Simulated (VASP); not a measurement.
# CaMg (P-6m2) in VASP: single point with PBEsol

Aim: the single point of CaMg with PBEsol.

Everything below comes from runs of VASP 6.6.1. Logs are shortened: lines on timing, memory, paths and dates and some standing lists are left out, and cuts for length are marked.

### 1 Starting point

It takes space group P-6m2 (No. 187, hexagonal). Conventional cell: a = 3.668 Å, b = 3.668 Å, c = 5.622 Å, α = 90.00°, β = 90.00°, γ = 120.00°. Ca (site symmetry -6m2) has 6 Mg at 3.52 Å and 6 Ca at 3.67 Å as nearest neighbours. Mg (site symmetry -6m2) is surrounded by 6 Ca at 3.52 Å and 6 Mg at 3.67 Å.

The cell comes from a database or a generator and needn't be the stable form of this composition.

### 2 Single point, PBEsol

INCAR reads:

```
SYSTEM = CaMg
  PREC = Accurate
  ENCUT = 520
  EDIFF = 1E-6
  ISMEAR = 1
  SIGMA = 0.15
  LREAL = .FALSE.
  LASPH = .TRUE.
  NELM = 100
  ALGO = Normal
  ISIF = 2
  LWAVE = .FALSE.
  LCHARG = .FALSE.
  GGA = PS
  NBANDS = 13
```

KPOINTS reads:

```
regular mesh
0
G
  9 9 5
  0 0 0
```

POSCAR reads:

```
CaMg
1.0
    3.6681190000      0.0000000000      0.0000000000
   -1.8340590000      3.1766840000      0.0000000000
    0.0000000000      0.0000000000      5.6222980000
Ca Mg
1 1
Direct
    0.0000000000      0.0000000000      0.5000000000
    0.6666666667      0.3333333333      0.0000000000
```

Potentials or basis: VASP PAW PBE potentials, release 64 (Ca_sv, Mg).

The run is started by

```console
$ cat potpaw_PBE.64/Ca_sv/POTCAR potpaw_PBE.64/Mg/POTCAR > POTCAR
$ mpirun -np 1 vasp_std > vasp.out
```

OUTCAR:

```text
SYSTEM = CaMg
   PREC = Accurate
   ENCUT = 520
   EDIFF = 1E-6
   ISMEAR = 1
   LREAL = .FALSE.
   LASPH = .TRUE.
   NELM = 100
   ISIF = 2
   GGA = PS

 ion  position               nearest neighbor table
   1  0.000  0.000  0.500-
   2  0.667  0.333  0.000-

  LATTYP: Found a hexagonal cell.
 ALAT       =     3.6681190000
 C/A-ratio  =     1.5327468929

  Lattice vectors:

 A1 = (   3.6681190000,   0.0000000000,   0.0000000000)
 A2 = (  -1.8340590000,   3.1766840000,   0.0000000000)
 A3 = (   0.0000000000,   0.0000000000,   5.6222980000)

Analysis of symmetry for initial positions (statically):
=====================================================================
 Subroutine PRICEL returns:
 Original cell was already a primitive cell.

 Routine SETGRP: Setting up the symmetry group for a
 hexagonal supercell.

 Subroutine GETGRP returns: Found 12 space group operations
 (whereof 12 operations were pure point group operations)
 out of a pool of 24 trial point group operations.

The static configuration has the point symmetry D_3h.

Analysis of symmetry for dynamics (positions and initial velocities):
=====================================================================
 Subroutine PRICEL returns:
 Original cell was already a primitive cell.

 Routine SETGRP: Setting up the symmetry group for a
 hexagonal supercell.

 Subroutine GETGRP returns: Found 12 space group operations
 (whereof 12 operations were pure point group operations)
 out of a pool of 24 trial point group operations.

The dynamic configuration has the point symmetry D_3h.

 Subroutine INISYM returns: Found 12 space group operations
 (whereof 12 operations are pure point group operations),
 and found     1 'primitive' translations

----------------------------------------------------------------------------------------

                                     Primitive cell

  volume of cell :      65.5136

  direct lattice vectors                    reciprocal lattice vectors
     3.668119000  0.000000000  0.000000000     0.272619291  0.157396790  0.000000000
    -1.834059000  3.176684000  0.000000000     0.000000000  0.314793665  0.000000000
     0.000000000  0.000000000  5.622298000     0.000000000  0.000000000  0.177863215

  length of vectors
     3.668119000  3.668118544  5.622298000     0.314793626  0.314793665  0.177863215

  position of ions in fractional coordinates (direct lattice)
     0.000000000  0.000000000  0.500000000
     0.666666667  0.333333333  0.000000000

  ion indices of the primitive-cell ions
   primitive index   ion index
                 1           1
                 2           2

----------------------------------------------------------------------------------------

 KPOINTS: regular mesh

Automatic generation of k-mesh.
 Grid dimensions read from file:
 generate k-points for:    9    9    5

 Generating k-lattice:

  Cartesian coordinates                     Fractional coordinates (reciprocal lattice)
     0.030291032  0.017488532  0.000000000     0.111111111  0.000000000  0.000000000
     0.000000000  0.034977074  0.000000000     0.000000000  0.111111111  0.000000000
     0.000000000  0.000000000  0.035572643     0.000000000  0.000000000  0.200000000

  Length of vectors
     0.034977070  0.034977074  0.035572643

  Shift w.r.t. Gamma in fractional coordinates (k-lattice)
     0.000000000  0.000000000  0.000000000

 Subroutine IBZKPT returns following result:
 ===========================================

 Found     36 irreducible k-points:

 Following reciprocal coordinates:
            Coordinates               Weight
  0.000000  0.000000  0.000000      1.000000
  0.111111 -0.000000  0.000000      6.000000
  0.222222 -0.000000  0.000000      6.000000
  0.333333  0.000000  0.000000      6.000000
  0.444444 -0.000000  0.000000      6.000000
  0.111111  0.111111  0.000000      6.000000
[... 16 lines left out ...]
  0.333333  0.222222  0.200000     24.000000
  0.333333  0.333333  0.200000      4.000000
 [... further k-points ...]
   k-points           NKPTS =     36   k-points in BZ     NKDIM =     36   number of bands    NBANDS=     13
   number of dos      NEDOS =    301   number of ions     NIONS =      2
   total plane-waves  NPLWV =  32928
   dimension x,y,z NGX =    28 NGY =   28 NGZ =   42
   dimension x,y,z NGXF=    56 NGYF=   56 NGZF=   84
   ions per type =               1   1
   NGX,Y,Z   is equivalent  to a cutoff of  12.69, 12.69, 12.42 a.u.
   NGXF,Y,Z  is equivalent  to a cutoff of  25.38, 25.38, 24.84 a.u.
 SYSTEM =  CaMg
   PREC   = accura    normal or accurate (medium, high low for compatibility)
   ISTART =      0    job   : 0-new  1-cont  2-samecut
   ICHARG =      2    charge: 1-file 2-atom 10-const
   ISPIN  =      1    spin polarized calculation?
   LNONCOLLINEAR =      F non collinear calculations
   LSORBIT =      F    spin-orbit coupling
   LASPH  =      T    aspherical Exc in radial PAW
   ENCUT  =  520.0 eV  38.22 Ry    6.18 a.u.   6.82  6.82 10.45*2*pi/ulx,y,z
   NELM   =    100;   NELMIN=  2; NELMDL= -5     # of ELM steps
   EDIFF  = 0.1E-05   stopping-criterion for ELM
   LREAL  =      F    real-space projection
   EDIFFG = 0.1E-04   stopping-criterion for IOM
   NSW    =      0    number of steps for IOM
   IBRION =     -1    ionic relax: 0-MD 1-quasi-New 2-CG
   NFREE  =      0    steps in history (QN), initial steepest desc. (CG)
   ISIF   =      2    stress and relaxation
   ISYM   =      2    0-nonsym 1-usesym 2-fastsym
   POTIM  = 0.5000    time-step for ionic-motion
   TEBEG  =    0.0;   TEEND  =   0.0 temperature during run
   PSTRESS=    0.0 pullay stress
   NELECT =      12.0000    total number of electrons
   NUPDOWN=      -1.0000    fix difference up-down
   EMIN   =  10.00;   EMAX   =-10.00  energy-range for DOS
   EFERMI =   0.00;   METHOD = LEGACY
   ISMEAR =     1;   SIGMA  =   0.15  broadening in eV -4-tet -1-fermi 0-gaus
   EFERMI_NEDOS =   21; number of points for ismear=-14 and -15
   IALGO  =     38    algorithm
   IMIX   =      4    mixing-type and parameters
     AMIX     =   0.40;   BMIX     =  1.00
     AMIX_MAG =   1.60;   BMIX_MAG =  1.00
  volume/ion in A,a.u.               =      32.76       221.05
  Fermi-wavevector in a.u.,A,eV,Ry     =   0.929733  1.756940 11.760918  0.864403
  Thomas-Fermi vector in A             =   2.056047
   LORBIT       =      0    0 simple, 1 ext, 2 COOP (PROOUT), +10 PAW based schemes
   GGA     = PS    functional components
   LHFCALC =     F    Hartree Fock is set to
   AEXX    =    0.0000 exact exchange contribution
   IVDW    =     0    specifies the selected vdW correction
   LEPSILON=     F    determine dielectric tensor
   LRPA    =     F    only Hartree local field effects (RPA)
 non-spin polarized calculation
 Methfessel and Paxton  Order N= 1 SIGMA  =   0.15
  energy-cutoff  :      520.00
  volume of cell :       65.51
 maximum number of plane-waves:      1788
 NGX is ok and might be reduce to    28
   NGX = 13   NGY = 13   NGZ = 21

 number of electron      11.9999996 magnetization

 Free energy of the ion-electron system (eV)
  ---------------------------------------------------
  ext. energy  EPLUGINS =         0.00000000
  ---------------------------------------------------
  free energy    TOTEN  =        -3.73238653 eV

  energy without entropy =       -3.73464842  energy(sigma->0) =       -3.73314049

 E-fermi :   1.9757     XC(G=0):  -8.0741

 val. band max:        1.9297653814   @ k =   0.2222  -0.0000   0.0000
 cond. band min:       1.9934842692   @ k =   0.4444   0.1111   0.4000
 fundamental gap:      0.0637188878
 Fermi energy:         1.9757075617

 k-point     1 :       0.0000    0.0000    0.0000
  band No.  band energies     occupation
      1     -39.4697      2.00000
      2     -20.5543      2.00000
      3     -20.4564      2.00000
      4     -20.4564      2.00000
      5      -3.1252      2.00000
      6       1.2426      2.00000
      7       1.6854      2.01957
      8       4.6656     -0.00000
      9       4.6656     -0.00000
     10       5.9322      0.00000
     11       5.9322      0.00000
     12       6.6396      0.00000
     13      10.9993      0.00000

 k-point     2 :       0.1111   -0.0000    0.0000
  band No.  band energies     occupation
      1     -39.4672      2.00000
      2     -20.5506      2.00000
      3     -20.4814      2.00000
      4     -20.4622      2.00000
      5      -2.9287      2.00000
      6       1.4500      2.00001
      7       1.7494      2.05453
      8       4.3668     -0.00000
      9       4.8307     -0.00000
     10       5.8580      0.00000
     11       5.9130      0.00000
     12       6.6116      0.00000
     13       9.1706      0.00000

 k-point     3 :       0.2222   -0.0000    0.0000
  band No.  band energies     occupation
      1     -39.4606      2.00000
      2     -20.5442      2.00000
      3     -20.5412      2.00000
      4     -20.4768      2.00000
      5      -2.3517      2.00000
      6       1.9298      1.49242
      7       2.0077      0.64807
      8       3.6582     -0.00000
      9       5.2975      0.00000
     10       5.6792      0.00000
     11       5.8428      0.00000
     12       6.2279      0.00000
     13       7.5370      0.00000

 k-point     4 :       0.3333    0.0000    0.0000
  band No.  band energies     occupation
      1     -39.4532      2.00000
      2     -20.6145      2.00000
      3     -20.5305      2.00000
      4     -20.4934      2.00000
      5      -1.4289      2.00000
      6       2.1786     -0.06671
      7       2.5079     -0.00001
      8       2.7676     -0.00000
      9       5.4034      0.00000
     10       5.4894      0.00000
     11       5.6962      0.00000
     12       5.9707      0.00000
     13       7.1759      0.00000

 k-point     5 :       0.4444   -0.0000    0.0000
  band No.  band energies     occupation
      1     -39.4483      2.00000
      2     -20.6598      2.00000
      3     -20.5235      2.00000
      4     -20.5041      2.00000
      5      -0.2264      2.00000
      6       1.2606      2.00000
      7       2.3799     -0.00093
      8       2.8621     -0.00000
      9       5.3723      0.00000
     10       5.5315      0.00000
     11       5.5963      0.00000
     12       6.6409      0.00000
     13       7.0547      0.00000
[... 257 lines left out ...]
 k-point    22 :       0.2222    0.2222    0.2000
  band No.  band energies     occupation
      1     -39.4499      2.00000
      2     -20.6179      2.00000
      3     -20.5284      2.00000
      4     -20.5262      2.00000
      5      -0.7400      2.00000
      6       1.8010      2.06971
      7       2.6698     -0.00000
      8       3.1451     -0.00000
      9       4.2466     -0.00000
     10       5.2111      0.00000
     11       5.5705      0.00000
     12       6.4455      0.00000
     13       6.9253      0.00000

 k-point    23 :       0.3333    0.2222    0.2000
  band No.  band energies     occupation
      1     -39.4462      2.00000
      2     -20.6336      2.00000
      3     -20.5559      2.00000
      4     -20.5208      2.00000
      5       0.4089      2.00000
      6       1.7319      2.04380
      7       2.4346     -0.00013
      8       2.7891     -0.00000
      9       3.6472     -0.00000
     10       5.3407      0.00000
     11       5.7043      0.00000
     12       5.9863      0.00000
     13       7.2671      0.00000

 k-point    24 :       0.3333    0.3333    0.2000
  band No.  band energies     occupation
      1     -39.4449      2.00000
      2     -20.6032      2.00000
      3     -20.6016      2.00000
      4     -20.5189      2.00000
      5       1.2900      2.00000
      6       1.7453      2.05207
      7       1.9280      1.50887
      8       2.7677     -0.00000
      9       3.2525     -0.00000
     10       5.4304      0.00000
     11       5.6510      0.00000
     12       5.8058      0.00000
     13       6.9511      0.00000

 [... further k-points ...]

------------------------ aborting loop because EDIFF is reached ----------------------------------------

  FORCE on cell =-STRESS in cart. coord.  units (eV):
  Direction    XX          YY          ZZ          XY          YZ          ZX
  --------------------------------------------------------------------------------------
  -------------------------------------------------------------------------------------
  Total       -0.2122942     -0.2122942     -0.4172326     -0.0000000     -0.0000000     -0.0000000
  in kB       -5.1917941     -5.1917934    -10.2036974     -0.0000008     -0.0000000     -0.0000000
  external PRESSURE =      -6.8624283 kB  Pullay stress =       0.0000000 kB

 VOLUME and BASIS-vectors are now :
 -----------------------------------------------------------------------------
  energy-cutoff  :      520.00
  volume of cell :       65.51
      direct lattice vectors                 reciprocal lattice vectors
     3.668119000  0.000000000  0.000000000     0.272619291  0.157396790  0.000000000
    -1.834059000  3.176684000  0.000000000     0.000000000  0.314793665  0.000000000
     0.000000000  0.000000000  5.622298000     0.000000000  0.000000000  0.177863215

 POSITION                                       TOTAL-FORCE (eV/Angst)
 -----------------------------------------------------------------------------------
      0.00000      0.00000      2.81115         0.000000      0.000000      0.000000
      1.83406      1.05889      0.00000         0.000000     -0.000000      0.000000
 -----------------------------------------------------------------------------------
    total drift:                               -0.000000     -0.000000      0.000000

  FREE ENERGIE OF THE ION-ELECTRON SYSTEM (eV)
  ---------------------------------------------------
  free  energy   TOTEN  =        -3.7323865261 eV

  energy  without entropy=       -3.7346484192  energy(sigma->0) =       -3.73314049
```

Wall time 24 s (1 thread of AMD EPYC 7R13 (Zen 3), shared host); peak memory 0.16 GiB.

What came out:

| Quantity | Value |
| --- | --- |
| Free energy | -3.7324 eV |
| Pressure | -0.7 GPa |
| Band gap on the k mesh | none (metal or under the smearing width) |

Caveat: the PAW data sets were made with another functional, which shifts forces and pressure a little.
